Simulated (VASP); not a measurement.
# YAu (Pm-3m) in VASP: further runs

The runs below take YAu through single point, with r2SCAN.

Program: VASP 6.6.1. These are calculated values, not measurements. Logs are shortened: lines on timing, memory, paths and dates and some standing lists are left out, and cuts for length are marked.

## Step 1: The cell of the first run

It takes space group Pm-3m (No. 221, cubic). Conventional cell: a = 3.513 Å, b = 3.513 Å, c = 3.513 Å, α = 90.00°, β = 90.00°, γ = 90.00°. Y (site symmetry m-3m) has 8 Au at 3.04 Å and 6 Y at 3.51 Å within 4.0 Å. Within 4.0 Å of Au (site symmetry m-3m) lie 8 Y at 3.04 Å and 6 Au at 3.51 Å.

## Step 2: Single point, r2SCAN

Contents of POSCAR:

```
YAu
1.0
    3.5130834800      0.0000000000      0.0000000000
    0.0000000000      3.5130834800      0.0000000000
    0.0000000000      0.0000000000      3.5130834800
Y Au
1 1
Direct
    0.5000000000      0.5000000000      0.5000000000
    0.0000000000      0.0000000000      0.0000000000
```

Contents of INCAR.step1:

```
PREC     = Accurate       # precision mode
ENCUT    = 520            # plane-wave cutoff, eV
ISMEAR   = -1             # smearing method
SIGMA    = 0.1            # smearing width, eV
LREAL    = False          # projectors in reciprocal space
LASPH    = True           # aspherical terms in the spheres
NELM     = 100            # most SCF steps
NBANDS   = 18             # bands
GGA      = PE             # functional
ALGO     = Normal         # electronic algorithm
EDIFF    = 1E-4           # SCF threshold, eV
LWAVE    = True           # write WAVECAR
LCHARG   = False          # write CHGCAR
```

Contents of INCAR.step2:

```
PREC     = Accurate       # precision mode
ENCUT    = 520            # plane-wave cutoff, eV
EDIFF    = 1E-6           # SCF threshold, eV
ISMEAR   = -1             # smearing method
SIGMA    = 0.1            # smearing width, eV
LREAL    = False          # projectors in reciprocal space
LASPH    = True           # aspherical terms in the spheres
NELM     = 100            # most SCF steps
ALGO     = Normal         # electronic algorithm
ISIF     = 2              # what is computed and relaxed
LWAVE    = False          # write WAVECAR
LCHARG   = False          # write CHGCAR
METAGGA  = R2SCAN         # meta-GGA
LMIXTAU  = True         
NBANDS   = 18             # bands
ISTART   = 1
```

Contents of KPOINTS:

```
regular mesh
0
Gamma
  9 9 9
```

Potentials or basis: VASP PAW PBE potentials, release 64 (Y_sv, Au).

Command:

```sh
cat potpaw_PBE.64/Y_sv/POTCAR potpaw_PBE.64/Au/POTCAR > POTCAR
cp INCAR.step1 INCAR
mpirun -np 1 vasp_std > vasp.out
cp INCAR.step2 INCAR
mpirun -np 1 vasp_std > vasp.out
```

OUTCAR:

```text
PREC = Accurate
   ENCUT = 520
   EDIFF = 1E-6
   ISMEAR = -1
   LREAL = False
   LASPH = True
   NELM = 100
   ISIF = 2
   METAGGA = R2SCAN
   ISTART = 1

 ion  position               nearest neighbor table
   1  0.500  0.500  0.500-   2 3.04   2 3.04   2 3.04   2 3.04   2 3.04   2 3.04   2 3.04   2 3.04

   2  0.000  0.000  0.000-   1 3.04   1 3.04   1 3.04   1 3.04   1 3.04   1 3.04   1 3.04   1 3.04

  LATTYP: Found a simple cubic cell.
 ALAT       =     3.5130834800

  Lattice vectors:

 A1 = (   3.5130834800,   0.0000000000,   0.0000000000)
 A2 = (   0.0000000000,   3.5130834800,   0.0000000000)
 A3 = (   0.0000000000,   0.0000000000,   3.5130834800)

Analysis of symmetry for initial positions (statically):
=====================================================================
 Subroutine PRICEL returns:
 Original cell was already a primitive cell.

 Routine SETGRP: Setting up the symmetry group for a
 simple cubic supercell.

 Subroutine GETGRP returns: Found 48 space group operations
 (whereof 48 operations were pure point group operations)
 out of a pool of 48 trial point group operations.

The static configuration has the point symmetry O_h .

Analysis of symmetry for dynamics (positions and initial velocities):
=====================================================================
 Subroutine PRICEL returns:
 Original cell was already a primitive cell.

 Routine SETGRP: Setting up the symmetry group for a
 simple cubic supercell.

 Subroutine GETGRP returns: Found 48 space group operations
 (whereof 48 operations were pure point group operations)
 out of a pool of 48 trial point group operations.

The dynamic configuration has the point symmetry O_h .

 Subroutine INISYM returns: Found 48 space group operations
 (whereof 48 operations are pure point group operations),
 and found     1 'primitive' translations

----------------------------------------------------------------------------------------

                                     Primitive cell

  volume of cell :      43.3576

  direct lattice vectors                    reciprocal lattice vectors
     3.513083480  0.000000000  0.000000000     0.284650224  0.000000000  0.000000000
     0.000000000  3.513083480  0.000000000     0.000000000  0.284650224  0.000000000
     0.000000000  0.000000000  3.513083480     0.000000000  0.000000000  0.284650224

  length of vectors
     3.513083480  3.513083480  3.513083480     0.284650224  0.284650224  0.284650224

  position of ions in fractional coordinates (direct lattice)
     0.500000000  0.500000000  0.500000000
     0.000000000  0.000000000  0.000000000

  ion indices of the primitive-cell ions
   primitive index   ion index
                 1           1
                 2           2

----------------------------------------------------------------------------------------

 KPOINTS: regular mesh

Automatic generation of k-mesh.
 Grid dimensions read from file:
 generate k-points for:    9    9    9

 Generating k-lattice:

  Cartesian coordinates                     Fractional coordinates (reciprocal lattice)
     0.031627803  0.000000000  0.000000000     0.111111111  0.000000000  0.000000000
     0.000000000  0.031627803  0.000000000     0.000000000  0.111111111  0.000000000
     0.000000000  0.000000000  0.031627803     0.000000000  0.000000000  0.111111111

  Length of vectors
     0.031627803  0.031627803  0.031627803

  Shift w.r.t. Gamma in fractional coordinates (k-lattice)
     0.000000000  0.000000000  0.000000000

 Subroutine IBZKPT returns following result:
 ===========================================

 Found     35 irreducible k-points:

 Following reciprocal coordinates:
            Coordinates               Weight
  0.000000  0.000000  0.000000      1.000000
  0.111111  0.000000  0.000000      6.000000
  0.222222  0.000000  0.000000      6.000000
  0.333333  0.000000  0.000000      6.000000
  0.444444  0.000000  0.000000      6.000000
  0.111111  0.111111  0.000000     12.000000
[... 16 lines left out ...]
  0.333333  0.333333  0.111111     24.000000
  0.444444  0.333333  0.111111     48.000000
 [... further k-points ...]
   k-points           NKPTS =     35   k-points in BZ     NKDIM =     35   number of bands    NBANDS=     18
   number of dos      NEDOS =    301   number of ions     NIONS =      2
   total plane-waves  NPLWV =  21952
   dimension x,y,z NGX =    28 NGY =   28 NGZ =   28
   dimension x,y,z NGXF=    56 NGYF=   56 NGZF=   56
   ions per type =               1   1
   NGX,Y,Z   is equivalent  to a cutoff of  13.25, 13.25, 13.25 a.u.
   NGXF,Y,Z  is equivalent  to a cutoff of  26.50, 26.50, 26.50 a.u.
 SYSTEM =  unknown system
   PREC   = accura    normal or accurate (medium, high low for compatibility)
   ISTART =      1    job   : 0-new  1-cont  2-samecut
   ICHARG =      0    charge: 1-file 2-atom 10-const
   ISPIN  =      1    spin polarized calculation?
   LNONCOLLINEAR =      F non collinear calculations
   LSORBIT =      F    spin-orbit coupling
   LASPH  =      T    aspherical Exc in radial PAW
   ENCUT  =  520.0 eV  38.22 Ry    6.18 a.u.   6.53  6.53  6.53*2*pi/ulx,y,z
   NELM   =    100;   NELMIN=  2; NELMDL=  0     # of ELM steps
   EDIFF  = 0.1E-05   stopping-criterion for ELM
   LREAL  =      F    real-space projection
   EDIFFG = 0.1E-04   stopping-criterion for IOM
   NSW    =      0    number of steps for IOM
   IBRION =     -1    ionic relax: 0-MD 1-quasi-New 2-CG
   NFREE  =      0    steps in history (QN), initial steepest desc. (CG)
   ISIF   =      2    stress and relaxation
   ISYM   =      2    0-nonsym 1-usesym 2-fastsym
   POTIM  = 0.5000    time-step for ionic-motion
   TEBEG  =    0.0;   TEEND  =   0.0 temperature during run
   PSTRESS=    0.0 pullay stress
   NELECT =      22.0000    total number of electrons
   NUPDOWN=      -1.0000    fix difference up-down
   EMIN   =  10.00;   EMAX   =-10.00  energy-range for DOS
   EFERMI =   0.00;   METHOD = LEGACY
   ISMEAR =    -1;   SIGMA  =   0.10  broadening in eV -4-tet -1-fermi 0-gaus
   EFERMI_NEDOS =   21; number of points for ismear=-14 and -15
   IALGO  =     38    algorithm
   IMIX   =      4    mixing-type and parameters
     AMIX     =   0.40;   BMIX     =  1.00
     AMIX_MAG =   1.60;   BMIX_MAG =  1.00
  volume/ion in A,a.u.               =      21.68       146.30
  Fermi-wavevector in a.u.,A,eV,Ry     =   1.305752  2.467513 23.197762  1.704987
  Thomas-Fermi vector in A             =   2.436600
   LORBIT       =      0    0 simple, 1 ext, 2 COOP (PROOUT), +10 PAW based schemes
   METAGGA = R2SCAN    functional components
   LHFCALC =     F    Hartree Fock is set to
   AEXX    =    0.0000 exact exchange contribution
   IVDW    =     0    specifies the selected vdW correction
   LEPSILON=     F    determine dielectric tensor
   LRPA    =     F    only Hartree local field effects (RPA)
 non-spin polarized calculation
  energy-cutoff  :      520.00
  volume of cell :       43.36
 maximum number of plane-waves:      1189
 NGX is ok and might be reduce to    28
   NGX = 13   NGY = 13   NGZ = 13

 number of electron      22.0000006 magnetization

 Free energy of the ion-electron system (eV)
  ---------------------------------------------------
  ext. energy  EPLUGINS =         0.00000000
  ---------------------------------------------------
  free energy    TOTEN  =       -72.72673677 eV

  energy without entropy =      -72.68983615  energy(sigma->0) =      -72.70828646

 E-fermi :   6.7335     XC(G=0): -12.0804

 val. band max:        6.7247994867   @ k =   0.4444   0.4444   0.0000
 cond. band min:       6.7885310338   @ k =   0.3333   0.3333   0.2222
 fundamental gap:      0.0637315471
 Fermi energy:         6.7335069979

 k-point     1 :       0.0000    0.0000    0.0000
  band No.  band energies     occupation
      1     -37.7694      2.00000
      2     -16.9551      2.00000
      3     -16.9551      2.00000
      4     -16.9551      2.00000
      5      -1.4080      2.00000
      6       0.5079      2.00000
[... 10 lines left out ...]
     17      12.8322      0.00000
     18      12.8322      0.00000

 k-point     2 :       0.1111    0.0000    0.0000
  band No.  band energies     occupation
      1     -37.7657      2.00000
      2     -17.0063      2.00000
      3     -16.9520      2.00000
      4     -16.9520      2.00000
      5      -1.1892      2.00000
      6       0.5574      2.00000
[... 10 lines left out ...]
     17      14.0401      0.00000
     18      14.0401      0.00000

 k-point     3 :       0.2222    0.0000    0.0000
  band No.  band energies     occupation
      1     -37.7563      2.00000
      2     -17.1335      2.00000
      3     -16.9443      2.00000
      4     -16.9443      2.00000
      5      -0.5821      2.00000
      6       0.6885      2.00000
[... 10 lines left out ...]
     17      15.8201      0.00000
     18      15.8201      0.00000

 k-point     4 :       0.3333    0.0000    0.0000
  band No.  band energies     occupation
      1     -37.7456      2.00000
      2     -17.2740      2.00000
      3     -16.9354      2.00000
      4     -16.9354      2.00000
      5       0.1971      2.00000
      6       0.8495      2.00000
[... 375 lines left out ...]
      4     -16.9551      2.00000
      5       0.7554      2.00000
      6       1.0860      2.00000
[... 10 lines left out ...]
     17      15.2709      0.00000
     18      17.2865      0.00000

 k-point    23 :       0.3333    0.3333    0.1111
  band No.  band energies     occupation
      1     -37.7206      2.00000
      2     -17.2238      2.00000
      3     -17.2037      2.00000
      4     -16.9496      2.00000
      5       0.5955      2.00000
      6       0.9873      2.00000
[... 10 lines left out ...]
     17      14.0852      0.00000
     18      17.1343      0.00000

 k-point    24 :       0.4444    0.3333    0.1111
  band No.  band energies     occupation
      1     -37.7143      2.00000
      2     -17.2940      2.00000
      3     -17.1983      2.00000
      4     -16.9404      2.00000
      5       0.5980      2.00000
      6       0.8363      2.00000
[... 10 lines left out ...]
     17      14.1037      0.00000
     18      16.3021      0.00000

 [... further k-points ...]

------------------------ aborting loop because EDIFF is reached ----------------------------------------

  FORCE on cell =-STRESS in cart. coord.  units (eV):
  Direction    XX          YY          ZZ          XY          YZ          ZX
  --------------------------------------------------------------------------------------
  -------------------------------------------------------------------------------------
  Total        1.8087515      1.8087515      1.8087515      0.0000000      0.0000000     -0.0000000
  in kB       66.8380974     66.8380974     66.8380974      0.0000000      0.0000000     -0.0000000
  external PRESSURE =      66.8380974 kB  Pullay stress =       0.0000000 kB

 VOLUME and BASIS-vectors are now :
 -----------------------------------------------------------------------------
  energy-cutoff  :      520.00
  volume of cell :       43.36
      direct lattice vectors                 reciprocal lattice vectors
     3.513083480  0.000000000  0.000000000     0.284650224  0.000000000  0.000000000
     0.000000000  3.513083480  0.000000000     0.000000000  0.284650224  0.000000000
     0.000000000  0.000000000  3.513083480     0.000000000  0.000000000  0.284650224

 POSITION                                       TOTAL-FORCE (eV/Angst)
 -----------------------------------------------------------------------------------
      1.75654      1.75654      1.75654         0.000000      0.000000      0.000000
      0.00000      0.00000      0.00000         0.000000      0.000000      0.000000
 -----------------------------------------------------------------------------------
    total drift:                               -0.000000      0.000000      0.000000

  FREE ENERGIE OF THE ION-ELECTRON SYSTEM (eV)
  ---------------------------------------------------
  free  energy   TOTEN  =       -72.7267367731 eV

  energy  without entropy=      -72.6898361510  energy(sigma->0) =      -72.70828646
```

Wall time 48 s (1 thread of Intel Xeon 6975P-C (Granite Rapids), shared host); peak memory 0.19 GiB.

What came out:

```
Free energy            : -72.7267 eV
Pressure               : 6.7 GPa
Band gap on the k mesh : zero (bands 11 and 12 overlap by 2.96 eV)
```

Caveat: the cell stands under pressure; the PAW data sets were made with another functional, which shifts forces and pressure a little; spin-orbit coupling is left out, which moves the levels of the heavy elements.

## Step 3: Single point, r2SCAN

This run uses another cell than the first one, of 22.14 Å³/atom.

Contents of POSCAR:

```
YAu
1.0
    3.5378243200      0.0000000000      0.0000000000
    0.0000000000      3.5378243200      0.0000000000
    0.0000000000      0.0000000000      3.5378243200
Y Au
1 1
Direct
    0.5000000000      0.5000000000      0.5000000000
    0.0000000000      0.0000000000      0.0000000000
```

INCAR.step1, as its differences from that of step 2:

```diff
@@ -6,3 +6,3 @@
 LASPH    = True           # aspherical terms in the spheres
-NELM     = 100            # most SCF steps
+NELM     = 80             # most SCF steps
 NBANDS   = 18             # bands
```

INCAR.step2, as its differences from that of step 2:

```diff
@@ -7,3 +7,3 @@
 LASPH    = True           # aspherical terms in the spheres
-NELM     = 100            # most SCF steps
+NELM     = 80             # most SCF steps
 ALGO     = Normal         # electronic algorithm
@@ -11,5 +11,7 @@
 LWAVE    = False          # write WAVECAR
-LCHARG   = False          # write CHGCAR
+LCHARG   = True           # write CHGCAR
 METAGGA  = R2SCAN         # meta-GGA
 LMIXTAU  = True         
+LELF     = True           # ELF
+LVHAR    = True         
 NBANDS   = 18             # bands
```

KPOINTS is that of step 2.

Potentials or basis: VASP PAW PBE potentials, release 64 (Y_sv, Au).

Command:

```sh
cat potpaw_PBE.64/Y_sv/POTCAR potpaw_PBE.64/Au/POTCAR > POTCAR
cp INCAR.step1 INCAR
mpirun -np 1 vasp_std > vasp.out
cp INCAR.step2 INCAR
mpirun -np 1 vasp_std > vasp.out
```

It took 49 s on 1 thread of Intel Xeon 6975P-C (Granite Rapids), shared host; peak memory 0.2 GiB.

The run converged. Its results:

```
Free energy            : -72.7582 eV
Pressure               : 4.2 GPa
Band gap on the k mesh : zero (bands 11 and 12 overlap by 2.88 eV)
```

Levels at points of the mesh, in eV from the Fermi level:
| k point | band 7 | band 8 | band 9 | band 10 | band 11 | band 12 | band 13 | band 14 | band 15 | band 16 |
| --- | --- | --- | --- | --- | --- | --- | --- | --- | --- | --- |
| (0.00, 0.00, 0.00) | -6.10 | -4.76 | -4.76 | -4.76 | 1.21 | 1.21 | 4.87 | 4.87 | 4.87 | 6.00 |

Caveat: the cell stands under pressure; the PAW data sets were made with another functional, which shifts forces and pressure a little; spin-orbit coupling is left out, which moves the levels of the heavy elements.

## Step 4: Single point, r2SCAN

This run uses another cell than the first one, of 22.60 Å³/atom.

Contents of POSCAR:

```
YAu
1.0
    3.5622238800      0.0000000000      0.0000000000
    0.0000000000      3.5622238800      0.0000000000
    0.0000000000      0.0000000000      3.5622238800
Y Au
1 1
Direct
    0.5000000000      0.5000000000      0.5000000000
    0.0000000000      0.0000000000      0.0000000000
```

Contents of INCAR.step1:

```
SYSTEM = YAu
ALGO = Normal ; EDIFF = 1E-4
ENCUT = 520 ; GGA = PE
ISMEAR = -1 ; LASPH = .TRUE.
LCHARG = .FALSE. ; LREAL = .FALSE.
LWAVE = .TRUE. ; NBANDS = 18
NELM = 80 ; PREC = Accurate
SIGMA = 0.1
```

Contents of INCAR.step2:

```
SYSTEM = YAu
ALGO = Normal ; EDIFF = 1E-6
ENCUT = 520 ; ISIF = 2
ISMEAR = -1 ; ISTART = 1
LASPH = .TRUE. ; LCHARG = .TRUE.
LELF = .TRUE. ; LMIXTAU = .TRUE.
LREAL = .FALSE. ; LVHAR = .TRUE.
LWAVE = .FALSE. ; METAGGA = R2SCAN
NBANDS = 18 ; NELM = 80
PREC = Accurate ; SIGMA = 0.1
```

Contents of KPOINTS:

```
k-points
0
G
  9 9 9
  0 0 0
```

Command:

```sh
cat potpaw_PBE.64/Y_sv/POTCAR potpaw_PBE.64/Au/POTCAR > POTCAR
cp INCAR.step1 INCAR
mpirun -np 1 vasp_std > vasp.out
cp INCAR.step2 INCAR
mpirun -np 1 vasp_std > vasp.out
```

Wall time 49 s (1 thread of Intel Xeon 6975P-C (Granite Rapids), shared host); peak memory 0.2 GiB.

Results (log left out):

```yaml
Free_energy: -72.7760 eV
Pressure: 2.0 GPa
Band_gap_on_the_k_mesh: zero (bands 11 and 12 overlap by 2.81 eV)
```

Levels at points of the mesh, in eV from the Fermi level:
| k point | band 7 | band 8 | band 9 | band 10 | band 11 | band 12 | band 13 | band 14 | band 15 | band 16 |
| --- | --- | --- | --- | --- | --- | --- | --- | --- | --- | --- |
| (0.00, 0.00, 0.00) | -5.98 | -4.69 | -4.69 | -4.69 | 1.19 | 1.19 | 4.77 | 4.77 | 4.77 | 5.91 |

Caveat: the PAW data sets were made with another functional, which shifts forces and pressure a little; spin-orbit coupling is left out, which moves the levels of the heavy elements.

## Step 5: Single point, r2SCAN

This run uses another cell than the first one, of 23.06 Å³/atom.

Contents of POSCAR:

```
YAu
1.0
    3.5862936854      0.0000000000      0.0000000000
    0.0000000000      3.5862936854      0.0000000000
    0.0000000000      0.0000000000      3.5862936854
Y Au
1 1
Direct
    0.5000000000      0.5000000000      0.5000000000
    0.0000000000      0.0000000000      0.0000000000
```

Contents of INCAR.step1:

```
SYSTEM = YAu
ALGO = Normal
EDIFF = 1E-4
ENCUT = 520
GGA = PE
ISMEAR = -1
LASPH = .TRUE.
LCHARG = .FALSE.
LREAL = .FALSE.
LWAVE = .TRUE.
NBANDS = 18
NELM = 100
PREC = Accurate
SIGMA = 0.1
```

Contents of INCAR.step2:

```
SYSTEM = YAu
ALGO = Normal
EDIFF = 1E-6
ENCUT = 520
ISIF = 2
ISMEAR = -1
ISTART = 1
LASPH = .TRUE.
LCHARG = .FALSE.
LMIXTAU = .TRUE.
LREAL = .FALSE.
LWAVE = .FALSE.
METAGGA = R2SCAN
NBANDS = 18
NELM = 100
PREC = Accurate
SIGMA = 0.1
```

KPOINTS is that of step 4.

Command:

```sh
cat potpaw_PBE.64/Y_sv/POTCAR potpaw_PBE.64/Au/POTCAR > POTCAR
cp INCAR.step1 INCAR
mpirun -np 1 vasp_std > vasp.out
cp INCAR.step2 INCAR
mpirun -np 1 vasp_std > vasp.out
```

Wall time 48 s (1 thread of Intel Xeon 6975P-C (Granite Rapids), shared host); peak memory 0.2 GiB.

The run converged. Its results:

```
Free energy            : -72.7817 eV
Pressure               : 0.0 GPa
Band gap on the k mesh : zero (bands 11 and 12 overlap by 2.73 eV)
```

Levels at points of the mesh, in eV from the Fermi level:
```tsv
k point	band 7	band 8	band 9	band 10	band 11	band 12	band 13	band 14	band 15	band 16
(0.00, 0.00, 0.00)	-5.86	-4.63	-4.63	-4.63	1.17	1.17	4.68	4.68	4.68	5.82
```

Caveat: the PAW data sets were made with another functional, which shifts forces and pressure a little; spin-orbit coupling is left out, which moves the levels of the heavy elements.

## Step 6: Overview

| cell | gap on the mesh (eV) | pressure (GPa) |
| --- | --- | --- |
| a = 3.513 Å, 2 atoms | none | 6.7 |
| a = 3.538 Å, 2 atoms | none | 4.2 |
| a = 3.562 Å, 2 atoms | none | 2.0 |
| a = 3.586 Å, 2 atoms | none | 0.0 |

Alike in all rows: task single point; level r2SCAN; potentials or basis VASP PAW PBE potentials, release 64 (Y_sv, Au); no spin polarisation; k mesh 9 × 9 × 9; cutoff (eV) 520; smearing fermi-dirac 0.1 eV.

Caveats: the PAW data sets were made with another functional, which shifts forces and pressure a little; spin-orbit coupling is left out, which moves the levels of the heavy elements; the cell stands under pressure (at least some runs).

Total energies depend on the potentials used, so only differences within one code and one set of settings carry meaning.

The gap in the log of VASP goes by the Fermi energy; the results here count the filled bands.